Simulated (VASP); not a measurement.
# KTeO3 (Pm-3m) in VASP: a series of runs

The runs below take KTeO3 through single point, relaxation of volume and atoms at fixed shape, with r2SCAN.

All numbers are computed with VASP 6.6.1; they aren't measurements. Logs are shortened: lines on timing, memory, paths and dates and some standing lists are left out, and cuts for length are marked.

**1. The cell of the first run**

Symmetry: Pm-3m, No. 221, cubic system. The conventional cell has a = 4.076 Å, b = 4.076 Å, c = 4.076 Å, α = 90.00°, β = 90.00°, γ = 90.00°. K (site symmetry m-3m) has 12 O at 2.88 Å and 8 Te at 3.53 Å within 3.8 Å. Within 2.7 Å of Te (site symmetry m-3m) lie 6 O at 2.04 Å. O (site symmetry 4/mmm) has 2 Te at 2.04 Å within 2.7 Å.

**2. Single point, r2SCAN**

POSCAR

```
KTeO3
1.0
    4.0757812481      0.0000000000      0.0000000000
    0.0000000000      4.0757812481      0.0000000000
    0.0000000000      0.0000000000      4.0757812481
K Te O
1 1 3
Direct
    0.0000000000      0.0000000000      0.0000000000
    0.5000000000      0.5000000000      0.5000000000
    0.5000000000      0.5000000000      0.0000000000
    0.5000000000      0.0000000000      0.5000000000
    0.0000000000      0.5000000000      0.5000000000
```

INCAR.step1

```
ALGO = Normal ; EDIFF = 1E-4
ENCUT = 520 ; GGA = PE
ISMEAR = 0 ; LASPH = True
LCHARG = False ; LREAL = False
LWAVE = True ; NBANDS = 24
NELM = 60 ; PREC = Accurate
SIGMA = 0.02
```

INCAR.step2

```
ALGO = Normal ; EDIFF = 1E-6
ENCUT = 520 ; ISIF = 2
ISMEAR = 0 ; ISTART = 1
LASPH = True ; LCHARG = False
LMIXTAU = True ; LREAL = False
LWAVE = False ; METAGGA = R2SCAN
NBANDS = 24 ; NELM = 60
PREC = Accurate ; SIGMA = 0.02
```

KPOINTS

```
k-points
0
Gamma
  4 4 4
```

Potentials or basis: VASP PAW PBE potentials, release 64 (K_sv, Te, O).

Launch:

```sh
$ cat potpaw_PBE.64/K_sv/POTCAR potpaw_PBE.64/Te/POTCAR potpaw_PBE.64/O/POTCAR > POTCAR
$ cp INCAR.step1 INCAR
$ mpirun -np 1 vasp_std > vasp.out
$ cp INCAR.step2 INCAR
$ mpirun -np 1 vasp_std > vasp.out
```

OUTCAR:

```text
EDIFF = 1E-6
   ENCUT = 520
   ISIF = 2
   ISMEAR = 0
   ISTART = 1
   LASPH = True
   LREAL = False
   METAGGA = R2SCAN
   NELM = 60
   PREC = Accurate

 ion  position               nearest neighbor table
   1  0.000  0.000  0.000-   3 2.88   4 2.88   5 2.88   4 2.88   5 2.88   3 2.88   5 2.88   5 2.88
                             3 2.88   4 2.88   4 2.88   3 2.88   2 3.53   2 3.53   2 3.53   2 3.53
   2  0.500  0.500  0.500-   3 2.04   4 2.04   5 2.04   3 2.04   4 2.04   5 2.04   1 3.53   1 3.53
                             1 3.53   1 3.53   1 3.53   1 3.53   1 3.53   1 3.53
   3  0.500  0.500  0.000-   2 2.04   2 2.04   1 2.88   1 2.88   1 2.88   1 2.88
   4  0.500  0.000  0.500-   2 2.04   2 2.04   1 2.88   1 2.88   1 2.88   1 2.88
   5  0.000  0.500  0.500-   2 2.04   2 2.04   1 2.88   1 2.88   1 2.88   1 2.88

  LATTYP: Found a simple cubic cell.
 ALAT       =     4.0757812481

  Lattice vectors:

 A1 = (   4.0757812481,   0.0000000000,   0.0000000000)
 A2 = (   0.0000000000,   4.0757812481,   0.0000000000)
 A3 = (   0.0000000000,   0.0000000000,   4.0757812481)

Analysis of symmetry for initial positions (statically):
=====================================================================
 Subroutine PRICEL returns:
 Original cell was already a primitive cell.

 Routine SETGRP: Setting up the symmetry group for a
 simple cubic supercell.

 Subroutine GETGRP returns: Found 48 space group operations
 (whereof 48 operations were pure point group operations)
 out of a pool of 48 trial point group operations.

The static configuration has the point symmetry O_h .

Analysis of symmetry for dynamics (positions and initial velocities):
=====================================================================
 Subroutine PRICEL returns:
 Original cell was already a primitive cell.

 Routine SETGRP: Setting up the symmetry group for a
 simple cubic supercell.

 Subroutine GETGRP returns: Found 48 space group operations
 (whereof 48 operations were pure point group operations)
 out of a pool of 48 trial point group operations.

The dynamic configuration has the point symmetry O_h .

 Subroutine INISYM returns: Found 48 space group operations
 (whereof 48 operations are pure point group operations),
 and found     1 'primitive' translations

----------------------------------------------------------------------------------------

                                     Primitive cell

  volume of cell :      67.7068

  direct lattice vectors                    reciprocal lattice vectors
     4.075781248  0.000000000  0.000000000     0.245351735  0.000000000  0.000000000
     0.000000000  4.075781248  0.000000000     0.000000000  0.245351735  0.000000000
     0.000000000  0.000000000  4.075781248     0.000000000  0.000000000  0.245351735

  length of vectors
     4.075781248  4.075781248  4.075781248     0.245351735  0.245351735  0.245351735

  position of ions in fractional coordinates (direct lattice)
     0.000000000  0.000000000  0.000000000
     0.500000000  0.500000000  0.500000000
     0.500000000  0.500000000  0.000000000
     0.500000000  0.000000000  0.500000000
     0.000000000  0.500000000  0.500000000

  ion indices of the primitive-cell ions
   primitive index   ion index
                 1           1
                 2           2
                 3           3
                 4           4
                 5           5

----------------------------------------------------------------------------------------

 KPOINTS: k-points

Automatic generation of k-mesh.
 Grid dimensions read from file:
 generate k-points for:    4    4    4

 Generating k-lattice:

  Cartesian coordinates                     Fractional coordinates (reciprocal lattice)
     0.061337934  0.000000000  0.000000000     0.250000000  0.000000000  0.000000000
     0.000000000  0.061337934  0.000000000     0.000000000  0.250000000  0.000000000
     0.000000000  0.000000000  0.061337934     0.000000000  0.000000000  0.250000000

  Length of vectors
     0.061337934  0.061337934  0.061337934

  Shift w.r.t. Gamma in fractional coordinates (k-lattice)
     0.000000000  0.000000000  0.000000000

 Subroutine IBZKPT returns following result:
 ===========================================

 Found     10 irreducible k-points:

 Following reciprocal coordinates:
            Coordinates               Weight
  0.000000  0.000000  0.000000      1.000000
  0.250000  0.000000  0.000000      6.000000
  0.500000  0.000000  0.000000      3.000000
  0.250000  0.250000  0.000000     12.000000
  0.500000  0.250000  0.000000     12.000000
  0.500000  0.500000  0.000000      3.000000
  0.250000  0.250000  0.250000      8.000000
  0.500000  0.250000  0.250000     12.000000
  0.500000  0.500000  0.250000      6.000000
  0.500000  0.500000  0.500000      1.000000
   k-points           NKPTS =     10   k-points in BZ     NKDIM =     10   number of bands    NBANDS=     24
   number of dos      NEDOS =    301   number of ions     NIONS =      5
   total plane-waves  NPLWV =  27000
   dimension x,y,z NGX =    30 NGY =   30 NGZ =   30
   dimension x,y,z NGXF=    60 NGYF=   60 NGZF=   60
   ions per type =               1   1   3
   NGX,Y,Z   is equivalent  to a cutoff of  12.24, 12.24, 12.24 a.u.
   NGXF,Y,Z  is equivalent  to a cutoff of  24.47, 24.47, 24.47 a.u.
 SYSTEM =  unknown system
   PREC   = accura    normal or accurate (medium, high low for compatibility)
   ISTART =      1    job   : 0-new  1-cont  2-samecut
   ICHARG =      0    charge: 1-file 2-atom 10-const
   ISPIN  =      1    spin polarized calculation?
   LNONCOLLINEAR =      F non collinear calculations
   LSORBIT =      F    spin-orbit coupling
   LASPH  =      T    aspherical Exc in radial PAW
   ENCUT  =  520.0 eV  38.22 Ry    6.18 a.u.   7.58  7.58  7.58*2*pi/ulx,y,z
   NELM   =     60;   NELMIN=  2; NELMDL=  0     # of ELM steps
   EDIFF  = 0.1E-05   stopping-criterion for ELM
   LREAL  =      F    real-space projection
   EDIFFG = 0.1E-04   stopping-criterion for IOM
   NSW    =      0    number of steps for IOM
   IBRION =     -1    ionic relax: 0-MD 1-quasi-New 2-CG
   NFREE  =      0    steps in history (QN), initial steepest desc. (CG)
   ISIF   =      2    stress and relaxation
   ISYM   =      2    0-nonsym 1-usesym 2-fastsym
   POTIM  = 0.5000    time-step for ionic-motion
   TEBEG  =    0.0;   TEEND  =   0.0 temperature during run
   PSTRESS=    0.0 pullay stress
   NELECT =      33.0000    total number of electrons
   NUPDOWN=      -1.0000    fix difference up-down
   EMIN   =  10.00;   EMAX   =-10.00  energy-range for DOS
   EFERMI =   0.00;   METHOD = LEGACY
   ISMEAR =     0;   SIGMA  =   0.02  broadening in eV -4-tet -1-fermi 0-gaus
   EFERMI_NEDOS =   21; number of points for ismear=-14 and -15
   IALGO  =     38    algorithm
   IMIX   =      4    mixing-type and parameters
     AMIX     =   0.40;   BMIX     =  1.00
     AMIX_MAG =   1.60;   BMIX_MAG =  1.00
  volume/ion in A,a.u.               =      13.54        91.38
  Fermi-wavevector in a.u.,A,eV,Ry     =   1.288354  2.434636 22.583719  1.659857
  Thomas-Fermi vector in A             =   2.420313
   LORBIT       =      0    0 simple, 1 ext, 2 COOP (PROOUT), +10 PAW based schemes
   METAGGA = R2SCAN    functional components
   LHFCALC =     F    Hartree Fock is set to
   AEXX    =    0.0000 exact exchange contribution
   IVDW    =     0    specifies the selected vdW correction
   LEPSILON=     F    determine dielectric tensor
   LRPA    =     F    only Hartree local field effects (RPA)
 non-spin polarized calculation
 Gauss-broadening in eV      SIGMA  =   0.02
  energy-cutoff  :      520.00
  volume of cell :       67.71
 maximum number of plane-waves:      1856
   NGX = 15   NGY = 15   NGZ = 15

 number of electron      32.9999983 magnetization

 Free energy of the ion-electron system (eV)
  ---------------------------------------------------
  ext. energy  EPLUGINS =         0.00000000
  ---------------------------------------------------
  free energy    TOTEN  =       -56.28550217 eV

  energy without entropy =      -56.28417713  energy(sigma->0) =      -56.28483965

 E-fermi :   5.4193     XC(G=0): -11.0163

 val. band max:        4.8167647793   @ k =   0.5000   0.0000   0.0000
 cond. band min:       5.4329802352   @ k =   0.5000   0.2500   0.0000
 fundamental gap:      0.6162154560
 Fermi energy:         5.4192988282

 k-point     1 :       0.0000    0.0000    0.0000
  band No.  band energies     occupation
      1     -25.2054      2.00000
      2     -16.9987      2.00000
      3     -14.0632      2.00000
      4     -14.0632      2.00000
      5      -8.0139      2.00000
      6      -8.0139      2.00000
[... 16 lines left out ...]
     23      13.0903      0.00000
     24      14.4912      0.00000

 k-point     2 :       0.2500    0.0000    0.0000
  band No.  band energies     occupation
      1     -25.1958      2.00000
      2     -16.7665      2.00000
      3     -14.5084      2.00000
      4     -14.0542      2.00000
      5      -7.9735      2.00000
      6      -7.9735      2.00000
[... 16 lines left out ...]
     23      13.1210      0.00000
     24      13.5113      0.00000

 k-point     3 :       0.5000    0.0000    0.0000
  band No.  band energies     occupation
      1     -25.1862      2.00000
      2     -16.4104      2.00000
      3     -15.0667      2.00000
      4     -14.0457      2.00000
      5      -7.9323      2.00000
      6      -7.9323      2.00000
[... 16 lines left out ...]
     23      14.3355      0.00000
     24      14.4823      0.00000
[... 136 lines left out ...]
 k-point     9 :       0.5000    0.5000    0.2500
  band No.  band energies     occupation
      1     -25.1667      2.00000
      2     -15.2788      2.00000
      3     -15.0656      2.00000
      4     -15.0656      2.00000
      5      -9.1726      2.00000
      6      -8.0664      2.00000
[... 16 lines left out ...]
     23      14.7123      0.00000
     24      14.7123      0.00000

 k-point    10 :       0.5000    0.5000    0.5000
  band No.  band energies     occupation
      1     -25.1613      2.00000
      2     -15.0371      2.00000
      3     -15.0371      2.00000
      4     -15.0371      2.00000
      5     -10.1981      2.00000
      6      -8.1435      2.00000
[... 16 lines left out ...]
     23      14.5525      0.00000
     24      14.5525      0.00000

------------------------ aborting loop because EDIFF is reached ----------------------------------------

  FORCE on cell =-STRESS in cart. coord.  units (eV):
  Direction    XX          YY          ZZ          XY          YZ          ZX
  --------------------------------------------------------------------------------------
  -------------------------------------------------------------------------------------
  Total       -0.2152359     -0.2152359     -0.2152359     -0.0000000      0.0000000     -0.0000000
  in kB       -5.0932223     -5.0932223     -5.0932223     -0.0000000      0.0000000     -0.0000000
  external PRESSURE =      -5.0932223 kB  Pullay stress =       0.0000000 kB

 VOLUME and BASIS-vectors are now :
 -----------------------------------------------------------------------------
  energy-cutoff  :      520.00
  volume of cell :       67.71
      direct lattice vectors                 reciprocal lattice vectors
     4.075781248  0.000000000  0.000000000     0.245351735  0.000000000  0.000000000
     0.000000000  4.075781248  0.000000000     0.000000000  0.245351735  0.000000000
     0.000000000  0.000000000  4.075781248     0.000000000  0.000000000  0.245351735

 POSITION                                       TOTAL-FORCE (eV/Angst)
 -----------------------------------------------------------------------------------
      0.00000      0.00000      0.00000         0.000000      0.000000      0.000000
      2.03789      2.03789      2.03789         0.000000      0.000000      0.000000
      2.03789      2.03789      0.00000         0.000000      0.000000      0.000000
      2.03789      0.00000      2.03789         0.000000      0.000000      0.000000
      0.00000      2.03789      2.03789         0.000000      0.000000      0.000000
 -----------------------------------------------------------------------------------
    total drift:                                0.000000      0.000000     -0.000000

  FREE ENERGIE OF THE ION-ELECTRON SYSTEM (eV)
  ---------------------------------------------------
  free  energy   TOTEN  =       -56.2855021682 eV

  energy  without entropy=      -56.2841771335  energy(sigma->0) =      -56.28483965
```

Run time: 45 s. Hardware: 1 thread of Intel Xeon 6975P-C (Granite Rapids), shared host; peak memory 0.17 GiB.

Results:

| Property | Result |
| --- | --- |
| Free energy | -56.2855 eV |
| Pressure | -0.5 GPa |
| Band gap on the k mesh | zero (an odd number of electrons rules out a gap without spin polarisation) |

Levels at points of the mesh, in eV from the Fermi level:
```
           k point  band 13  band 14  band 15  band 16  band 17  band 18  band 19  band 20
(0.00, 0.00, 0.00)    -3.35    -3.35    -3.30    -3.30    -3.30     5.66     6.46     6.46
(0.50, 0.00, 0.00)    -3.71    -3.71    -3.48    -3.48    -0.60     4.48     7.63     7.63
(0.50, 0.50, 0.00)    -4.14    -3.93    -3.93    -2.34     1.85     3.26     3.26     6.89
(0.50, 0.50, 0.50)    -4.66    -2.30    -2.30    -2.30     1.79     1.79     1.79     4.09
```

Caveat: the k points lie up to 0.39 Å⁻¹ apart, too coarse for converged energies and pressures of a metal; the PAW data sets were made with another functional, which shifts forces and pressure a little; spin-orbit coupling is left out, which moves the levels of the heavy elements; an odd number of electrons without spin polarisation forces a metal; a magnetic or distorted state may lie lower.

**3. Relaxation of volume and atoms at fixed shape, r2SCAN**

This run uses another cell than the first one, of 13.93 Å³/atom.

Changes to POSCAR since step 2:

```diff
@@ -2,5 +2,5 @@
 1.0
-    4.0757812481      0.0000000000      0.0000000000
-    0.0000000000      4.0757812481      0.0000000000
-    0.0000000000      0.0000000000      4.0757812481
+    4.1143910000      0.0000000000      0.0000000000
+    0.0000000000      4.1143910000      0.0000000000
+    0.0000000000      0.0000000000      4.1143910000
 K Te O
```

INCAR.step1

```
SYSTEM = KTeO3
PREC     = Accurate       ! precision mode
ENCUT    = 600            ! plane-wave cutoff, eV
ISMEAR   = 0              ! smearing method
SIGMA    = 0.02           ! smearing width, eV
LREAL    = .False.        ! projectors in reciprocal space
LASPH    = .True.         ! aspherical terms in the spheres
NELM     = 100            ! most SCF steps
GGA      = PE             ! functional
ALGO     = Normal         ! electronic algorithm
EDIFF    = 1E-4           ! SCF threshold, eV
LWAVE    = .True.         ! write WAVECAR
LCHARG   = .False.        ! write CHGCAR
```

INCAR.step2

```
SYSTEM = KTeO3
PREC     = Accurate       ! precision mode
ENCUT    = 600            ! plane-wave cutoff, eV
EDIFF    = 1E-7           ! SCF threshold, eV
ISMEAR   = 0              ! smearing method
SIGMA    = 0.02           ! smearing width, eV
LREAL    = .False.        ! projectors in reciprocal space
LASPH    = .True.         ! aspherical terms in the spheres
NELM     = 100            ! most SCF steps
ALGO     = Normal         ! electronic algorithm
ISIF     = 8              ! what is computed and relaxed
LWAVE    = .False.        ! write WAVECAR
LCHARG   = .False.        ! write CHGCAR
METAGGA  = R2SCAN         ! meta-GGA
LMIXTAU  = .True.       
IBRION   = 2              ! ionic algorithm
NSW      = 60             ! ionic steps
EDIFFG   = -0.02          ! ionic threshold
ISTART   = 1
```

KPOINTS

```
Automatic mesh
0
Gamma
  4 4 4
  0 0 0
```

Potentials or basis: VASP PAW PBE potentials, release 64 (K_sv, Te, O).

Launch:

```sh
$ cat potpaw_PBE.64/K_sv/POTCAR potpaw_PBE.64/Te/POTCAR potpaw_PBE.64/O/POTCAR > POTCAR
$ cp INCAR.step1 INCAR
$ mpirun -np 1 vasp_std > vasp.out
$ cp INCAR.step2 INCAR
$ mpirun -np 1 vasp_std > vasp.out
```

It took 2.1 min on 1 thread of Intel Xeon 6975P-C (Granite Rapids), shared host; peak memory 0.24 GiB.

It converged, with:

- Free energy: -56.3012 eV
- Relaxed volume: 13.47 Å³/atom
- Relaxed cell: a = 4.069 Å, b = 4.069 Å, c = 4.069 Å, α = 90.00°, β = 90.00°, γ = 90.00°
- Space group after relaxing (to 0.1 Å): Pm-3m (No. 221)
- Energy gained by relaxing: 6.8 meV/atom
- Ionic steps: 3
- Pressure after relaxing: 0.0 GPa
- Band gap on the k mesh: zero (an odd number of electrons rules out a gap without spin polarisation)

The path:
```
step  energy change (eV)  largest force (eV/Å)  pressure (GPa)  volume (Å³)
   1              0.0000                0.0000           -4.61        69.65
   2             -0.0132                0.0000            4.08        65.68
   3             -0.0340                0.0000            0.00        67.37
```

Final structure:
```
CELL_PARAMETERS angstrom
4.06905 0.00000 0.00000
0.00000 4.06905 0.00000
0.00000 0.00000 4.06905
ATOMIC_POSITIONS crystal
K 0.00000 0.00000 0.00000
Te 0.50000 0.50000 0.50000
O 0.50000 0.50000 0.00000
O 0.50000 0.00000 0.50000
O 0.00000 0.50000 0.50000
```

Levels at points of the mesh, in eV from the Fermi level:
```csv
k point,band 14,band 15,band 16,band 17,band 18,band 19
"(0.00, 0.00, 0.00)",-3.41,-3.35,-3.35,-3.35,5.64,6.41
"(0.50, 0.00, 0.00)",-3.76,-3.54,-3.54,-0.61,4.50,7.63
"(0.50, 0.50, 0.00)",-3.99,-3.99,-2.39,1.86,3.26,3.26
"(0.50, 0.50, 0.50)",-2.35,-2.35,-2.35,1.78,1.78,1.78
```

Caveat: the k points lie up to 0.39 Å⁻¹ apart in the final cell, too coarse for converged energies and pressures of a metal; the PAW data sets were made with another functional, which shifts forces and pressure a little; spin-orbit coupling is left out, which moves the levels of the heavy elements; an odd number of electrons without spin polarisation forces a metal; a magnetic or distorted state may lie lower.

The gap in the log of VASP goes by the Fermi energy; the results here count the filled bands.